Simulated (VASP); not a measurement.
# YMg3 (P4/mmm) in VASP: notebook

YMg3 is run at these levels: PBEsol; tasks: single point.

Program: VASP 6.6.1. These are calculated values, not measurements. Logs are shortened: lines on timing, memory, paths and dates and some standing lists are left out, and cuts for length are marked.

## 1. The cell of the first run

The structure is tetragonal, space group P4/mmm (No. 123). Conventional cell: a = 4.887 Å, b = 4.887 Å, c = 4.220 Å, α = 90.00°, β = 90.00°, γ = 90.00°. Within 4.3 Å of Y (site symmetry 4/mmm) lie 12 Mg at 3.23 to 3.46 Å and 2 Y at 4.22 Å. Mg (site symmetry mmm) has 4 Y at 3.23 Å and 10 Mg at 3.23 to 4.22 Å within 4.3 Å. Within 4.3 Å of Mg (site symmetry 4/mmm) lie 10 Mg at 3.23 to 4.22 Å and 4 Y at 3.46 Å.

## 2. Single point, PBEsol

File INCAR:

```
SYSTEM = YMg3
  PREC = Accurate
  ENCUT = 520
  EDIFF = 1E-6
  ISMEAR = -1
  SIGMA = 0.1
  LREAL = .FALSE.
  LASPH = .TRUE.
  NELM = 60
  ALGO = Normal
  ISIF = 2
  LWAVE = .FALSE.
  LCHARG = .FALSE.
  GGA = PS
  NBANDS = 16
```

File KPOINTS:

```
regular mesh
0
G
  5 5 6
  0 0 0
```

File POSCAR:

```
YMg3
1.0
    4.8866600000      0.0000000000      0.0000000000
    0.0000000000      4.8866600000      0.0000000000
    0.0000000000      0.0000000000      4.2198600000
Y Mg
1 3
Direct
    0.0000000000      0.0000000000      0.5000000000
    0.0000000000      0.5000000000      0.0000000000
    0.5000000000      0.0000000000      0.0000000000
    0.5000000000      0.5000000000      0.5000000000
```

Potentials or basis: VASP PAW PBE potentials, release 64 (Y_sv, Mg).

The run is started by

```sh
$ cat potpaw_PBE.64/Y_sv/POTCAR potpaw_PBE.64/Mg/POTCAR > POTCAR
$ mpirun -np 1 vasp_std > vasp.out
```

OUTCAR:

```text
SYSTEM = YMg3
   PREC = Accurate
   ENCUT = 520
   EDIFF = 1E-6
   ISMEAR = -1
   LREAL = .FALSE.
   LASPH = .TRUE.
   NELM = 60
   ISIF = 2
   GGA = PS

 ion  position               nearest neighbor table
   1  0.000  0.000  0.500-   2 3.23   3 3.23   2 3.23   3 3.23   2 3.23   2 3.23   3 3.23   3 3.23
                             4 3.46   4 3.46   4 3.46   4 3.46
   2  0.000  0.500  0.000-   1 3.23   4 3.23   1 3.23   4 3.23   1 3.23   1 3.23   4 3.23   4 3.23
                             3 3.46   3 3.46   3 3.46   3 3.46
   3  0.500  0.000  0.000-   1 3.23   4 3.23   1 3.23   4 3.23   4 3.23   4 3.23   1 3.23   1 3.23
                             2 3.46   2 3.46   2 3.46   2 3.46
   4  0.500  0.500  0.500-   2 3.23   3 3.23   2 3.23   3 3.23   3 3.23   3 3.23   2 3.23   2 3.23
                             1 3.46   1 3.46   1 3.46   1 3.46

  LATTYP: Found a simple tetragonal cell.
 ALAT       =     4.8866600000
 C/A-ratio  =     0.8635468807

  Lattice vectors:

 A1 = (   4.8866600000,   0.0000000000,   0.0000000000)
 A2 = (   0.0000000000,   4.8866600000,   0.0000000000)
 A3 = (   0.0000000000,   0.0000000000,   4.2198600000)

Analysis of symmetry for initial positions (statically):
=====================================================================
 Subroutine PRICEL returns:
 Original cell was already a primitive cell.

 Routine SETGRP: Setting up the symmetry group for a
 simple tetragonal supercell.

 Subroutine GETGRP returns: Found 16 space group operations
 (whereof 16 operations were pure point group operations)
 out of a pool of 16 trial point group operations.

The static configuration has the point symmetry D_4h.

Analysis of symmetry for dynamics (positions and initial velocities):
=====================================================================
 Subroutine PRICEL returns:
 Original cell was already a primitive cell.

 Routine SETGRP: Setting up the symmetry group for a
 simple tetragonal supercell.

 Subroutine GETGRP returns: Found 16 space group operations
 (whereof 16 operations were pure point group operations)
 out of a pool of 16 trial point group operations.

The dynamic configuration has the point symmetry D_4h.

 Subroutine INISYM returns: Found 16 space group operations
 (whereof 16 operations are pure point group operations),
 and found     1 'primitive' translations

----------------------------------------------------------------------------------------

                                     Primitive cell

  volume of cell :     100.7679

  direct lattice vectors                    reciprocal lattice vectors
[... 95 lines left out ...]
   NFREE  =      0    steps in history (QN), initial steepest desc. (CG)
   ISIF   =      2    stress and relaxation
   ISYM   =      2    0-nonsym 1-usesym 2-fastsym
   POTIM  = 0.5000    time-step for ionic-motion
   TEBEG  =    0.0;   TEEND  =   0.0 temperature during run
   PSTRESS=    0.0 pullay stress
   NELECT =      17.0000    total number of electrons
   NUPDOWN=      -1.0000    fix difference up-down
   EMIN   =  10.00;   EMAX   =-10.00  energy-range for DOS
   EFERMI =   0.00;   METHOD = LEGACY
   ISMEAR =    -1;   SIGMA  =   0.10  broadening in eV -4-tet -1-fermi 0-gaus
   EFERMI_NEDOS =   21; number of points for ismear=-14 and -15
   IALGO  =     38    algorithm
   IMIX   =      4    mixing-type and parameters
     AMIX     =   0.40;   BMIX     =  1.00
     AMIX_MAG =   1.60;   BMIX_MAG =  1.00
  volume/ion in A,a.u.               =      25.19       170.00
  Fermi-wavevector in a.u.,A,eV,Ry     =   0.904587  1.709422 11.133345  0.818278
  Thomas-Fermi vector in A             =   2.028052
   LORBIT       =      0    0 simple, 1 ext, 2 COOP (PROOUT), +10 PAW based schemes
   GGA     = PS    functional components
   LHFCALC =     F    Hartree Fock is set to
   AEXX    =    0.0000 exact exchange contribution
   IVDW    =     0    specifies the selected vdW correction
   LEPSILON=     F    determine dielectric tensor
   LRPA    =     F    only Hartree local field effects (RPA)
 non-spin polarized calculation
  energy-cutoff  :      520.00
  volume of cell :      100.77
 maximum number of plane-waves:      2744
   NGX = 19   NGY = 19   NGZ = 15

 number of electron      16.9999999 magnetization

 Free energy of the ion-electron system (eV)
  ---------------------------------------------------
  ext. energy  EPLUGINS =         0.00000000
  ---------------------------------------------------
  free energy    TOTEN  =       -12.28034992 eV

  energy without entropy =      -12.15255005  energy(sigma->0) =      -12.21644999

 E-fermi :   2.4838     XC(G=0):  -8.8818

 val. band max:        2.4751744443   @ k =   0.2000   0.2000   0.3333
 cond. band min:       2.5335692224   @ k =   0.0000   0.0000   0.0000
 fundamental gap:      0.0583947781
 Fermi energy:         2.4838174433

 k-point     1 :       0.0000    0.0000    0.0000
  band No.  band energies     occupation
      1     -40.1005      2.00000
      2     -20.1471      2.00000
      3     -20.1471      2.00000
      4     -20.0590      2.00000
      5      -3.5759      2.00000
      6       1.2119      1.99999
[... 433 lines left out ...]
      3     -20.1515      2.00000
      4     -20.1208      2.00000
      5      -0.0401      2.00000
      6       0.4434      2.00000
[... 8 lines left out ...]
     15       7.2318      0.00000
     16       7.3789      0.00000

------------------------ aborting loop because EDIFF is reached ----------------------------------------

  FORCE on cell =-STRESS in cart. coord.  units (eV):
  Direction    XX          YY          ZZ          XY          YZ          ZX
  --------------------------------------------------------------------------------------
  -------------------------------------------------------------------------------------
  Total       -0.5644695     -0.5644695     -0.1681544      0.0000000     -0.0000000      0.0000000
  in kB       -8.9748824     -8.9748824     -2.6736007      0.0000000     -0.0000000      0.0000000
  external PRESSURE =      -6.8744551 kB  Pullay stress =       0.0000000 kB

 VOLUME and BASIS-vectors are now :
 -----------------------------------------------------------------------------
  energy-cutoff  :      520.00
  volume of cell :      100.77
      direct lattice vectors                 reciprocal lattice vectors
     4.886660000  0.000000000  0.000000000     0.204638751  0.000000000  0.000000000
     0.000000000  4.886660000  0.000000000     0.000000000  0.204638751  0.000000000
     0.000000000  0.000000000  4.219860000     0.000000000  0.000000000  0.236974686

 POSITION                                       TOTAL-FORCE (eV/Angst)
 -----------------------------------------------------------------------------------
      0.00000      0.00000      2.10993         0.000000      0.000000      0.000000
      0.00000      2.44333      0.00000         0.000000      0.000000      0.000000
      2.44333      0.00000      0.00000         0.000000      0.000000      0.000000
      2.44333      2.44333      2.10993         0.000000      0.000000      0.000000
 -----------------------------------------------------------------------------------
    total drift:                               -0.000000     -0.000000      0.000000

  FREE ENERGIE OF THE ION-ELECTRON SYSTEM (eV)
  ---------------------------------------------------
  free  energy   TOTEN  =       -12.2803499212 eV

  energy  without entropy=      -12.1525500510  energy(sigma->0) =      -12.21644999
```

OSZICAR:

```text
N       E                     dE             d eps       ncg     rms          rms(c)
DAV:   1     0.420965017678E+02    0.42097E+02   -0.68691E+03   768   0.853E+02
DAV:   2    -0.951513124213E+01   -0.51612E+02   -0.49583E+02  1112   0.176E+02
DAV:   3    -0.125063353818E+02   -0.29912E+01   -0.29426E+01  1168   0.281E+01
DAV:   4    -0.126294112596E+02   -0.12308E+00   -0.12305E+00  1064   0.513E+00
DAV:   5    -0.126316310735E+02   -0.22198E-02   -0.22198E-02  1048   0.639E-01    0.255E+01
DAV:   6    -0.123557107231E+02    0.27592E+00   -0.37507E-01   888   0.313E+00    0.167E+01
DAV:   7    -0.122962177119E+02    0.59493E-01   -0.50981E-01  1056   0.336E+00    0.147E+00
DAV:   8    -0.122805355971E+02    0.15682E-01   -0.86644E-02   848   0.168E+00    0.457E-01
DAV:   9    -0.122803739611E+02    0.16164E-03   -0.58072E-03   968   0.454E-01    0.218E-01
DAV:  10    -0.122803565960E+02    0.17365E-04   -0.15152E-04  1072   0.762E-02    0.369E-02
DAV:  11    -0.122803514093E+02    0.51867E-05   -0.33037E-05  1080   0.327E-02    0.198E-02
DAV:  12    -0.122803498579E+02    0.15514E-05   -0.73869E-06   928   0.177E-02    0.512E-03
DAV:  13    -0.122803499212E+02   -0.63246E-07   -0.12887E-06   712   0.672E-03
   1 F= -.12280350E+02 E0= -.12216450E+02  d E =-.127800E+00
```

It took 63 s on 1 thread of AMD EPYC 7R13, shared host; peak memory 0.19 GiB.

What came out:

```
Free energy            : -12.2803 eV
Pressure               : -0.7 GPa
Band gap on the k mesh : zero (an odd number of electrons rules out a gap without spin polarisation)
```

Levels at points of the mesh, in eV from the Fermi level:
```csv
k point,band 6,band 7,band 8,band 9,band 10,band 11
"(0.00, 0.00, 0.00)",-1.27,-0.61,0.05,0.05,1.53,1.91
"(0.00, 0.00, 0.50)",-3.86,-0.36,-0.27,-0.27,2.00,2.33
```

Caveat: the PAW data sets were made with another functional, which shifts forces and pressure a little.

## 3. Single point, PBEsol

File INCAR:

```
PREC = Accurate
ENCUT = 520
EDIFF = 1E-6
ISMEAR = -1
SIGMA = 0.1
LREAL = False
LASPH = True
NELM = 60
ALGO = Normal
ISIF = 2
LWAVE = False
LCHARG = False
GGA = PS
NBANDS = 16
```

File KPOINTS:

```
Automatic mesh
0
Gamma
  5 5 6
```

POSCAR is that of step 2.

Potentials or basis: VASP PAW PBE potentials, release 64 (Y_sv, Mg).

The run is started by

```sh
$ cat potpaw_PBE.64/Y_sv/POTCAR potpaw_PBE.64/Mg/POTCAR > POTCAR
$ mpirun -np 1 vasp_std > vasp.out
```

It took 51 s on 1 thread of AMD EPYC 7R13, shared host; peak memory 0.19 GiB.

It converged, with:

* Free energy: -12.2803 eV
* Pressure: -0.7 GPa
* Band gap on the k mesh: zero (an odd number of electrons rules out a gap without spin polarisation)

Stress tensor (GPa, compression positive):
```
-0.90  0.00  0.00
 0.00 -0.90  0.00
 0.00  0.00 -0.27
```

Levels at points of the mesh, in eV from the Fermi level:
```tsv
k point	band 4	band 5	band 6	band 7	band 8	band 9	band 10	band 11	band 12	band 13
(0.00, 0.00, 0.00)	-22.54	-6.06	-1.27	-0.61	0.05	0.05	1.53	1.91	2.13	2.13
(0.00, 0.00, 0.50)	-22.61	-3.89	-3.86	-0.36	-0.27	-0.27	2.00	2.33	2.33	2.66
```

Caveat: the PAW data sets were made with another functional, which shifts forces and pressure a little.

The gap in the log of VASP goes by the Fermi energy; the results here count the filled bands.